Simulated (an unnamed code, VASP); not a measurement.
# MnS (Browneite) in two plane-wave programs

One calculation is typed for both programs; each brings its own data sets and cutoff. How far apart do they land? The cell is taken from a series of runs on this material, whose earlier steps may have relaxed, scaled, displaced or heated it; both programs get it as it stands.

Program: the unnamed code. Level of theory: plane waves, with VASP 6.6.1 beside it; single point at PBE, DFT+U. Results are calculated unless marked as measured.

## (1) The structure

The structure is cubic, space group F-43m (No. 216). The conventional cell has a = 5.600 Å, b = 5.600 Å, c = 5.600 Å, α = 90.00°, β = 90.00°, γ = 90.00°. Mn has 4 S at 2.42 Å nearest. Nearest to S lie 4 Mn at 2.42 Å. Farther neighbours and most contacts between anions are not listed.

## (2) the unnamed code: single point, PBE, DFT+U

The unnamed code runs on its default PAW (the set named soft_2) files.

A single point gives forces, pressure and levels at one fixed geometry, so differences don't come from the geometry; what else differs is listed under the comparison.

The input, input.yaml:

```yaml
crystal:
  lattice:
    - [0.0, 2.8, 2.8]
    - [2.8, 0.0, 2.8]
    - [2.8, 2.8, 0.0]
  atoms:
    - { symbol: Mn, position: [0.0, 0.0, 0.0], spin: 4.5 }
    - { symbol: S, position: [0.25, 0.25, 0.25] }
magnetization:
  spin_polarized: true
kpoints:
  mp_grid: { grid: [9, 9, 9] }
hamiltonian:
  xc: pbe
  hubbard: { sites: [{ species: Mn, l: d, u_eff: 8.0 }] }
scf:
  occupations: { method: fermi_dirac, width: 0.06 }
output:
  eigenvalues: true
```

Launch:

```console
dft run input.yaml --threads 2 --pin off --max-ram 5120MiB --backend cpu --events-out ev --progress --plain --runs-dir out
```

Numbers of over 12 decimals in the logs are rounded to 6 here.

Output:

```text
Mn: projections on atomic orbitals take those of the free atom [Ne] 3s2 3p6 3d5 4s2, of charge +0.00 (hamiltonian.pseudopotentials.projection_atoms); the dataset's partial waves leave at most 9.0e-7 of an orbital's norm unspanned inside its sphere
S: projections on atomic orbitals take those of the free atom [Ne] 3s2 3p4, of charge +0.00 (hamiltonian.pseudopotentials.projection_atoms); the dataset's partial waves leave at most 1.6e-7 of an orbital's norm unspanned inside its sphere
Engine: dft, aarch64-unknown-linux-gnu
Pseudopotentials: kind: paw
Pseudopotential: Mn, paw, valence charge 15, recommended cutoff 420 eV (normal), Mn.paw
Pseudopotential: S, paw, valence charge 6, recommended cutoff 420 eV (normal), S.paw
Functional definition: PBE
  parameter kappa = 0.804
  parameter beta = 0.066725
  exchange = pbe_x(kappa = kappa, mu = beta*pi^2/3)
  correlation = pbe_c(beta = beta)
Crystal: 2 atoms, lattice volume = 43.904 Å³
Basis set: ecut = 420 eV, 869 PW (Γ)
Bands: 17, of which v1, the nominal top of the filled ones, is band 11 counted from 1 (10 counted from 0)
Symmetry: 24 space group operations
Space group: F-43m (ITA 216), of the structure as read, at distance tolerance 3.5e-5 Å
Magnetic group: BNS 216.74 (UNI 1576), of the structure as read, at distance tolerance 3.5e-5 Å
k-points: 35 of 729 (time reversal used)
Non-local potential: Mn, projectors of the file, l = 0: 3, l = 1: 2, l = 2: 3, l = 3: 1
Non-local potential: S, projectors of the file, l = 0: 2, l = 1: 2, l = 2: 2
PAW form: soft (Blöchl's): semilocal exchange-correlation on the pseudo side does not see the compensation charge
PAW one-centre angular grid: Mn, 590 points (default); XC on 64 Gauss nodes
PAW one-centre angular grid: S, 110 points (default); XC on 64 Gauss nodes
Initial density: superposition of atomic densities (chi_scale 0.1, normalization cell, long waves kept (reshape's long-wave potential 0.00 eV rms))
Starting moments: Σ|m| = 4.5 μB on 1 of 2 sites
Initial wavefunctions: pseudopotential atomic-orbital guess
Functional: x = pbe(κ = 0.804, μ = 0.219515), c = pbe(β = 0.066725)
SCF iter   1: F=—  HF=-4800.587189 eV  |F-HF|=—  |Δ(HF+E_count)|=         —  Δρ=5.50e-2 (↑5.50e-2 ↓2.30e-2)  dr2=1.42e0  dr2_m=3.30e-1  M=5.000 μB ∫|m|=5.000 μB  β_m=1.00  ethr=3.10e-3  ⟨swp⟩=4.7  Hψ=5696  notcnv=0
preconditioner: auto → none  [insulator: Δε(μ)=2.054 eV  Ē_g=11.791 eV  σ=0.060 eV  W_gap=1.00  n_scr=14 (ndim 8)  ℏωp=20.2 eV  f_vac=0.000  D(μ)=0.00/eV (n_scr^D=0)  ε∞_Penn≈3.9]
SCF iter   2: F=—  HF=-4800.404603 eV  |F-HF|=—  |Δ(HF+E_count)|=   1.83e-1  Δρ=1.18e-2 (↑9.96e-3 ↓1.18e-2)  dr2=2.02e-1  dr2_m=4.31e-3  M=5.000 μB ∫|m|=5.000 μB  β_m=1.00  ethr=3.10e-3  ⟨swp⟩=2.6  Hψ=2773  notcnv=0  defer=88
SCF iter   3: F=—  HF=-4800.562451 eV  |F-HF|=—  |Δ(HF+E_count)|=   1.58e-1  Δρ=5.48e-3 (↑5.48e-3 ↓4.79e-3)  dr2=3.00e-2  dr2_m=1.39e-3  M=5.000 μB ∫|m|=5.004 μB  β_m=1.00  ethr=9.62e-4  ⟨swp⟩=2.8  Hψ=2099  notcnv=0  defer=88
SCF iter   4: F=—  HF=-4800.640432 eV  |F-HF|=—  |Δ(HF+E_count)|=   7.80e-2  Δρ=2.21e-3 (↑2.21e-3 ↓1.80e-3)  dr2=3.79e-3  dr2_m=7.61e-5  M=5.000 μB ∫|m|=5.017 μB  β_m=1.00  ethr=1.43e-4  ⟨swp⟩=2.2  Hψ=1749  notcnv=0  defer=88
SCF iter   5: F=—  HF=-4800.672515 eV  |F-HF|=—  |Δ(HF+E_count)|=   3.21e-2  Δρ=4.16e-4 (↑4.16e-4 ↓3.11e-4)  dr2=9.10e-5  dr2_m=1.96e-5  M=5.000 μB ∫|m|=5.022 μB  β_m=1.00  ethr=1.80e-5  ⟨swp⟩=2.5  Hψ=1957  notcnv=0  defer=88
SCF iter   6: F=—  HF=-4800.687346 eV  |F-HF|=—  |Δ(HF+E_count)|=   1.48e-2  Δρ=1.86e-4 (↑1.86e-4 ↓1.84e-4)  dr2=3.62e-5  dr2_m=1.35e-6  M=5.000 μB ∫|m|=5.024 μB  β_m=0.30  ethr=4.33e-7  ⟨swp⟩=2.5  Hψ=1872  notcnv=0  defer=88
Mixer restart at iter 6: flushing history
spin-set hold released at iteration 6 (site moments contracting): the magnetisation degrees of freedom join the quasi-Newton model from the next iteration; the mixer history was flushed
SCF iter   7: F=—  HF=-4800.695004 eV  |F-HF|=—  |Δ(HF+E_count)|=   7.66e-3  Δρ=1.44e-4 (↑1.44e-4 ↓1.37e-4)  dr2=1.66e-5  dr2_m=1.78e-6  M=5.000 μB ∫|m|=5.024 μB  β_m=0.65  ethr=1.72e-7  ⟨swp⟩=2.3  Hψ=1734  notcnv=0  defer=88
SCF iter   8: F=—  HF=-4800.702468 eV  |F-HF|=—  |Δ(HF+E_count)|=   7.46e-3  Δρ=4.29e-5 (↑4.29e-5 ↓3.61e-5)  dr2=3.39e-7  dr2_m=5.43e-7  M=5.000 μB ∫|m|=5.024 μB  β_m=0.79  ethr=7.90e-8  ⟨swp⟩=2.0  Hψ=1918  notcnv=0  defer=88
SCF iter   9: F=—  HF=-4800.702468 eV  |F-HF|=—  |Δ(HF+E_count)|=   6.30e-7  Δρ=2.30e-5 (↑2.30e-5 ↓1.12e-5)  dr2=2.99e-7  dr2_m=6.36e-8  M=5.000 μB ∫|m|=5.024 μB  β_m=0.78  ethr=4.76e-10  ⟨swp⟩=6.7  Hψ=5413  notcnv=0
SCF iter  10: F=—  HF=-4800.702468 eV  |F-HF|=—  |Δ(HF+E_count)|=   1.57e-8  Δρ=1.43e-5 (↑1.43e-5 ↓8.58e-6)  dr2=2.01e-7  dr2_m=1.00e-8  M=5.000 μB ∫|m|=5.024 μB  β_m=0.65  ethr=1.42e-9  ⟨swp⟩=2.0  Hψ=1873  notcnv=0
SCF iter  11: F=-4800.702468 eV  HF=-4800.702468 eV  |F-HF|=2.74e-10  |Δ(HF+E_count)|=   6.74e-8  Δρ=1.38e-6 (↑1.38e-6 ↓6.55e-7)  dr2=5.88e-10  dr2_m=2.21e-10  M=5.000 μB ∫|m|=5.024 μB  ethr=4.76e-10  ⟨swp⟩=1.5  Hψ=3553  notcnv=0
SCF 1 converged in 11 iterations: F = -4800.702468 eV  dr2 = 5.88e-10
  greatest PAW one-centre occupation: 1.003 electrons in one spin orbital (limit 2), on the Mn atom at site 0 (counted from 0), in its partial waves of l = 1
SCF converged after 11 iterations
Magnetization: 5.0000 μB (13.0000 up, 8.0000 down)
Absolute magnetization: 5.0244 μB (∫|ρ↑−ρ↓|, with the PAW one-centre terms)
Spin contamination: 0.0152 ħ² per cell (⟨S²⟩ above its minimum at these occupations)
Per-site moments (μB) at R_I (Å): [(4.440389, 1.000259), (-0.00596195, 1.000259)]
Free energy (F): -4800.702468 eV
Harris-Foulkes:  -4800.702468 eV  (|F-HF|=2.74e-10)
Internal energy: -4800.702468 eV  (E = F + TS)
E sigma→0 (E₀):  -4800.702468 eV
Entropy (-TS):   -0.000000 eV (-0.000 meV/atom)
Fermi energy:    7.773880 eV
--- Per-component energies (eV) ---
  E_band       = -380.759605
  E_kinetic    = 404.228428
  E_local      = -2790.024277  (includes V_loc(G=0)·N_el)
  E_nonlocal   = 280.667297
  E_hartree    = 1141.978118
  E_xc         = -208.253563
  E_vxc        = -229.436006  (∫ρ·V_xc dr)
  E_hubbard    = 0.749291  (on-site DFT+U / exact-exchange correction)
  E_vhub       = -19.121120  (the Hubbard potential's part of the band-sum identity)
  E_paw        = -1905.950589  (= ΣΔE_a)
  E_vpaw       = -311.029079  (= ΣTr[D̂ρ^β])
  E_aug_tail   = -0.000008  (compensation charges beyond the density's cutoff)
  E_ewald      = -1724.097164
  E_smearing   = -0.000000  (= −TS)
  E_closure    = 0.000000  (closes the sum)
  Σ components = -4800.702468   (vs F -4800.702468, Δ=0.00e0)
--- Band table (eV; the first three rows and the last of 70) ---
  k-point 0 ↑: bands = [... 7 lower, -0.8574, -0.2090, -0.2090, 6.9425, 6.9425, 6.9425, 8.4997, 13.2814, ... 2 higher]
  k-point 1 ↑: bands = [... 7 lower, -0.8208, -0.2129, -0.2129, 6.0992, 6.8197, 6.8197, 9.1703, 13.1634, ... 2 higher]
  k-point 2 ↑: bands = [... 7 lower, -0.6681, -0.2084, -0.2084, 4.6906, 6.5262, 6.5262, 9.9893, 13.1879, ... 2 higher]
  k-point 34 ↓: bands = [... 7 lower, 4.2581, 10.2253, 11.2591, 11.9337, 12.1607, 12.6056, 13.9733, 14.6906, ... 2 higher]
Occupation matrices written to <dir>
```

Run time: 4.4 s. Hardware: 2 threads of Arm Neoverse V1, shared host; peak memory 0.33 GiB.

The column dr2 measures how far the density is from self-consistency, as an energy; F and HF (Harris–Foulkes) agree once it is small.

## (3) VASP: single point, PBE, DFT+U

The same cell, functional, mesh and smearing now go to VASP, with its own data sets and cutoff.

Lines of VASP's logs that name or quote its potential files are left out.

The input, INCAR:

```
SYSTEM = MnS
PREC = Accurate
ENCUT = 400
EDIFF = 1E-06
NELM = 100
ISMEAR = -1
SIGMA = 0.06
LREAL = .FALSE.
ALGO = Normal
GGA = PE
NBANDS = 16
ISPIN = 2
MAGMOM = 4.44 -0.01
LDAU = .TRUE.
LDAUTYPE = 2
LDAUL = 2 -1
LDAUU = 8 0
LDAUJ = 0 0
LDAUPRINT = 1
LASPH = .TRUE.
LMAXMIX = 4
LORBIT = 11
LWAVE = .FALSE.
LCHARG = .FALSE.
KPAR = 2
ISIF = 2
```

The input, POSCAR:

```
MnS
1.0
    0.0000000000      2.8000000000      2.8000000000
    2.8000000000      0.0000000000      2.8000000000
    2.8000000000      2.8000000000      0.0000000000
Mn S
1 1
Direct
    0.0000000000      0.0000000000      0.0000000000
    0.2500000000      0.2500000000      0.2500000000
```

The input, KPOINTS:

```
Automatic mesh
0
Gamma
9 9 9
0 0 0
```

Potentials, in the order of the species: Mn_pv and S (PBE family, release 64).

Launch:

```console
mpirun -np 2 vasp_std
```

Output:

```text
[banner, memory and clock lines left out]
running    2 mpi-ranks, on    1 nodes
 distrk:  each k-point on    1 cores,    2 groups
 distr:  one band on    1 cores,    1 groups

 POSCAR found type information on POSCAR MnS
 POSCAR found :  2 types and       2 ions
 LDA part: xc-table for (Slater+PW92), standard interpolation
 POSCAR, INCAR and KPOINTS ok, starting setup
 FFT: planning ... GRIDC
 FFT: planning ... GRID_SOFT
 FFT: planning ... GRID
 WAVECAR not read
 entering main loop
       N       E                     dE             d eps       ncg     rms          rms(c)
DAV:   1     0.120960975199E+03    0.12096E+03   -0.94773E+03  2424   0.965E+02
DAV:   2    -0.472038827588E+01   -0.12568E+03   -0.12038E+03  2648   0.278E+02
DAV:   3    -0.997684182907E+01   -0.52565E+01   -0.52388E+01  2696   0.645E+01
DAV:   4    -0.100421140503E+02   -0.65272E-01   -0.65267E-01  2680   0.727E+00
DAV:   5    -0.100435412274E+02   -0.14272E-02   -0.14272E-02  2696   0.110E+00    0.109E+01
DAV:   6    -0.112625493207E+02   -0.12190E+01   -0.93903E+00  2264   0.369E+01    0.115E+01
DAV:   7    -0.118277132900E+02   -0.56516E+00   -0.13588E+00  2312   0.108E+01    0.707E+00
DAV:   8    -0.120298328364E+02   -0.20212E+00   -0.18481E-01  2320   0.542E+00    0.418E+00
DAV:   9    -0.120578724295E+02   -0.28040E-01   -0.30406E-02  2448   0.200E+00    0.610E-01
DAV:  10    -0.120584645516E+02   -0.59212E-03   -0.69628E-03  2424   0.974E-01    0.296E-01
DAV:  11    -0.120623892645E+02   -0.39247E-02   -0.13533E-03  2320   0.513E-01    0.163E-01
DAV:  12    -0.120625442043E+02   -0.15494E-03   -0.37659E-04  2384   0.184E-01    0.109E-01
DAV:  13    -0.120625710321E+02   -0.26828E-04   -0.38715E-05  2496   0.645E-02    0.380E-02
DAV:  14    -0.120625720351E+02   -0.10030E-05   -0.93264E-06  2584   0.280E-02    0.818E-03
DAV:  15    -0.120625730148E+02   -0.97969E-06   -0.20463E-06  2296   0.965E-03
   1 F= -.12062573E+02 E0= -.12062573E+02  d E =-.290998E-08  mag=     5.0000
```

From OUTCAR (step 3):

```text
ion  position               nearest neighbor table
   1  0.000  0.000  0.000-   2 2.42   2 2.42   2 2.42   2 2.42
   2  0.250  0.250  0.250-   1 2.42   1 2.42   1 2.42   1 2.42

  LATTYP: Found a face centered cubic cell.
 ALAT       =     5.6000000000

 Subroutine GETGRP returns: Found 24 space group operations
 (whereof 24 operations were pure point group operations)

The static configuration has the point symmetry T_d .

 Found     35 irreducible k-points:

   k-points           NKPTS =     35   k-points in BZ     NKDIM =     35   number of bands    NBANDS=     16

   dimension x,y,z NGX =    28 NGY =   28 NGZ =   28
   dimension x,y,z NGXF=    56 NGYF=   56 NGZF=   56

   ENCUT  =  400.0 eV  29.40 Ry    5.42 a.u.   6.46  6.46  6.46*2*pi/ulx,y,z

   NELECT =      19.0000    total number of electrons

 k-points in reciprocal lattice and weights: Automatic mesh
   0.00000000  0.00000000  0.00000000       0.001
   0.11111111  0.00000000  0.00000000       0.011
   0.22222222  0.00000000  0.00000000       0.011
   0.33333333  0.00000000  0.00000000       0.011
   0.44444444  0.00000000  0.00000000       0.011
   0.11111111  0.11111111  0.00000000       0.008
   0.22222222  0.11111111  0.00000000       0.033
   0.33333333  0.11111111  0.00000000       0.033
   0.44444444  0.11111111  0.00000000       0.033
[...]
-0.33333333  0.44444444  0.11111111       0.033
  -0.33333333  0.44444444  0.22222222       0.033

atom =   1  type =  1  l = 2

 onsite density matrix

spin component  1

  0.9549  0.0000  0.0000  0.0000  0.0000
  0.0000  0.9549  0.0000  0.0000  0.0000
  0.0000  0.0000  0.9458 -0.0000  0.0000
  0.0000  0.0000 -0.0000  0.9549  0.0000
  0.0000  0.0000  0.0000  0.0000  0.9458

spin component  2

  0.0396 -0.0000  0.0000  0.0000  0.0000
 -0.0000  0.0396 -0.0000 -0.0000 -0.0000
  0.0000 -0.0000  0.0113  0.0000  0.0000
  0.0000 -0.0000  0.0000  0.0396  0.0000
  0.0000 -0.0000  0.0000  0.0000  0.0113

 occupancies and eigenvectors

  o =  0.0113  v =  0.0000  0.0000  0.0000  0.0000  0.0000 -0.0000  0.0000 -0.0726 -0.0000  0.9974      0.0000  0.0000  0.0000  0.0000  0.0000  0.0000  0.0000  0.0000  0.0000  0.0000
  o =  0.0113  v =  0.0000  0.0000  0.0000  0.0000  0.0000  0.0000 -0.0000 -0.9974  0.0000 -0.0726      0.0000  0.0000  0.0000  0.0000  0.0000  0.0000  0.0000  0.0000  0.0000  0.0000
  o =  0.0396  v =  0.0000  0.0000  0.0000  0.0000  0.0000  0.0002  0.9787 -0.0000 -0.2054  0.0000      0.0000  0.0000  0.0000  0.0000  0.0000  0.0000  0.0000  0.0000  0.0000  0.0000
  o =  0.0396  v =  0.0000  0.0000  0.0000  0.0000  0.0000  0.0002 -0.2054 -0.0000 -0.9787 -0.0000      0.0000  0.0000  0.0000  0.0000  0.0000  0.0000  0.0000  0.0000  0.0000  0.0000
  o =  0.0396  v =  0.0000  0.0000  0.0000  0.0000  0.0000 -1.0000  0.0001 -0.0000 -0.0002 -0.0000      0.0000  0.0000  0.0000  0.0000  0.0000  0.0000  0.0000  0.0000  0.0000  0.0000
  o =  0.9458  v =  0.0000 -0.0000  0.5462 -0.0000 -0.8377  0.0000  0.0000  0.0000  0.0000  0.0000      0.0000  0.0000  0.0000  0.0000  0.0000  0.0000  0.0000  0.0000  0.0000  0.0000
  o =  0.9458  v =  0.0000  0.0000  0.8377  0.0000  0.5462  0.0000  0.0000  0.0000  0.0000  0.0000      0.0000  0.0000  0.0000  0.0000  0.0000  0.0000  0.0000  0.0000  0.0000  0.0000
  o =  0.9549  v =  1.0000  0.0000  0.0000  0.0000  0.0000  0.0000  0.0000  0.0000  0.0000  0.0000      0.0000  0.0000  0.0000  0.0000  0.0000  0.0000  0.0000  0.0000  0.0000  0.0000
  o =  0.9549  v =  0.0000  0.9996 -0.0000  0.0284 -0.0000  0.0000  0.0000  0.0000  0.0000  0.0000      0.0000  0.0000  0.0000  0.0000  0.0000  0.0000  0.0000  0.0000  0.0000  0.0000
  o =  0.9549  v =  0.0000 -0.0284  0.0000  0.9996 -0.0000  0.0000  0.0000  0.0000  0.0000  0.0000      0.0000  0.0000  0.0000  0.0000  0.0000  0.0000  0.0000  0.0000  0.0000  0.0000

 average (electrostatic) potential at core
       1 -70.6071       2 -86.7450

 E-fermi :   4.8059

 spin component 1
 k-point     1 :       0.0000    0.0000    0.0000
  band No.  band energies     occupation
    ...
      8      -2.0382      1.00000
      9      -2.0382      1.00000
     10       3.8684      1.00000
     11       3.8684      1.00000
     12       3.8684      1.00000
     13       5.6336      0.00000
     14      10.4725      0.00000
     15      10.4725      0.00000
     16      10.4725      0.00000

 k-point     2 :       0.1111    0.0000    0.0000
  band No.  band energies     occupation
    ...
      8      -2.0410      1.00000
      9      -2.0410      1.00000
     10       3.0816      1.00000
     11       3.7594      1.00000
     12       3.7594      1.00000
     13       6.2856      0.00000
     14      10.3245      0.00000
     15      10.6512      0.00000
     16      10.6512      0.00000

 k-point     3 :       0.2222    0.0000    0.0000
  band No.  band energies     occupation
    ...
      8      -2.0403      1.00000
      9      -2.0403      1.00000
     10       1.7436      1.00000
     11       3.4990      1.00000
     12       3.4990      1.00000
     13       7.1176      0.00000
     14      10.2916      0.00000
     15      10.9169      0.00000
     16      10.9169      0.00000

 k-point     4 :       0.3333    0.0000    0.0000
  band No.  band energies     occupation
    ...
      8      -2.0208      1.00000
      9      -2.0208      1.00000
     10       0.3929      1.00000
     11       3.2213      1.00000
     12       3.2213      1.00000
     13       7.4701      0.00000
     14      10.7838      0.00000
     15      10.8492      0.00000
     16      10.8492      0.00000

 k-point     5 :       0.4444    0.0000    0.0000
  band No.  band energies     occupation
    ...
      8      -1.9941      1.00000
      9      -1.9490      1.00000
     10      -0.7269      1.00000
     11       3.0467      1.00000
     12       3.0467      1.00000
     13       7.5089      0.00000
     14      10.6791      0.00000
     15      10.6791      0.00000
     16      11.3021      0.00000

 k-point     6 :       0.1111    0.1111    0.0000
  band No.  band energies     occupation
    ...
      8      -2.0624      1.00000
      9      -2.0228      1.00000
     10       3.1332      1.00000
     11       3.5690      1.00000
     12       3.5690      1.00000
     13       6.5120      0.00000
     14       9.9918      0.00000
     15      10.8730      0.00000
     16      10.8730      0.00000

  Total        2.0210399      2.0210399      2.0210399     -0.0000000     -0.0000000     -0.0000000
  in kB       73.7532876     73.7532876     73.7532876     -0.0000000     -0.0000000     -0.0000000
  external PRESSURE =      73.7532876 kB  Pullay stress =       0.0000000 kB

  energy-cutoff  :      400.00
  volume of cell :       43.90
      direct lattice vectors                 reciprocal lattice vectors
     0.000000000  2.800000000  2.800000000    -0.178571429  0.178571429  0.178571429
     2.800000000  0.000000000  2.800000000     0.178571429 -0.178571429  0.178571429
     2.800000000  2.800000000  0.000000000     0.178571429  0.178571429 -0.178571429

 POSITION                                       TOTAL-FORCE (eV/Angst)
 -----------------------------------------------------------------------------------
      0.00000      0.00000      0.00000         0.000000      0.000000      0.000000
      1.40000      1.40000      1.40000        -0.000000     -0.000000     -0.000000
 -----------------------------------------------------------------------------------
    total drift:                               -0.000001     -0.000001     -0.000001

  FREE ENERGIE OF THE ION-ELECTRON SYSTEM (eV)
  ---------------------------------------------------
  free  energy   TOTEN  =       -12.0625730148 eV

  energy  without entropy=      -12.0625730119  energy(sigma->0) =      -12.06257301

 total charge
# of ion       s       p       d       tot
------------------------------------------
    1        0.267   6.222   4.880  11.370
    2        1.312   2.511   0.000   3.824
--------------------------------------------------
tot          1.580   8.734   4.880  15.193

 magnetization (x)
# of ion       s       p       d       tot
------------------------------------------
    1        0.047   0.055   4.604   4.706
    2        0.002  -0.018   0.000  -0.016
--------------------------------------------------
tot          0.049   0.037   4.604   4.690

[... 6 further parts left out ...]
```

The run ends at a pressure of 7.38 GPa.

## (4) Differences

Known differences besides the potentials themselves: VASP starts from the moments at which the unnamed code ended; U acts on the PAW sphere in VASP and on atomic orbitals in the unnamed code, so only states and trends compare; the data sets hold 21 valence electrons in the unnamed code (default PAW (the set named soft_2) files) and 19 in VASP; the cutoff is 420 eV in the unnamed code and 400 eV in VASP; site moments are counted in spheres of each program's own size. Total energies have different zeros and are not compared.

Both answers:

```
          quantity  unnamed  VASP  difference
 total moment (μB)    5.00  5.00        0.00
moment on Mn1 (μB)    4.44  4.71       -0.27
```

## (5) What came out

- difference in total moment (single point, PBE, DFT+U): 0 μB

**Reading.** The difference in total moment is 0 μB (single point, PBE, DFT+U). How closely two codes agree says nothing of how well the functional describes the real material.

[Lines on the potential files, build, host, timing and source positions are cut from VASP's logs without a mark.]

[Logs are printed without paths, hosts, clocks, repeated set-up lines and the standing remarks that a program may print on its own settings, such as how far it seeks lower states.]

[Hosts, paths, dates, database ids (printed as entryN), source tags and the programs' standing remarks are cut or masked in the printed files.]
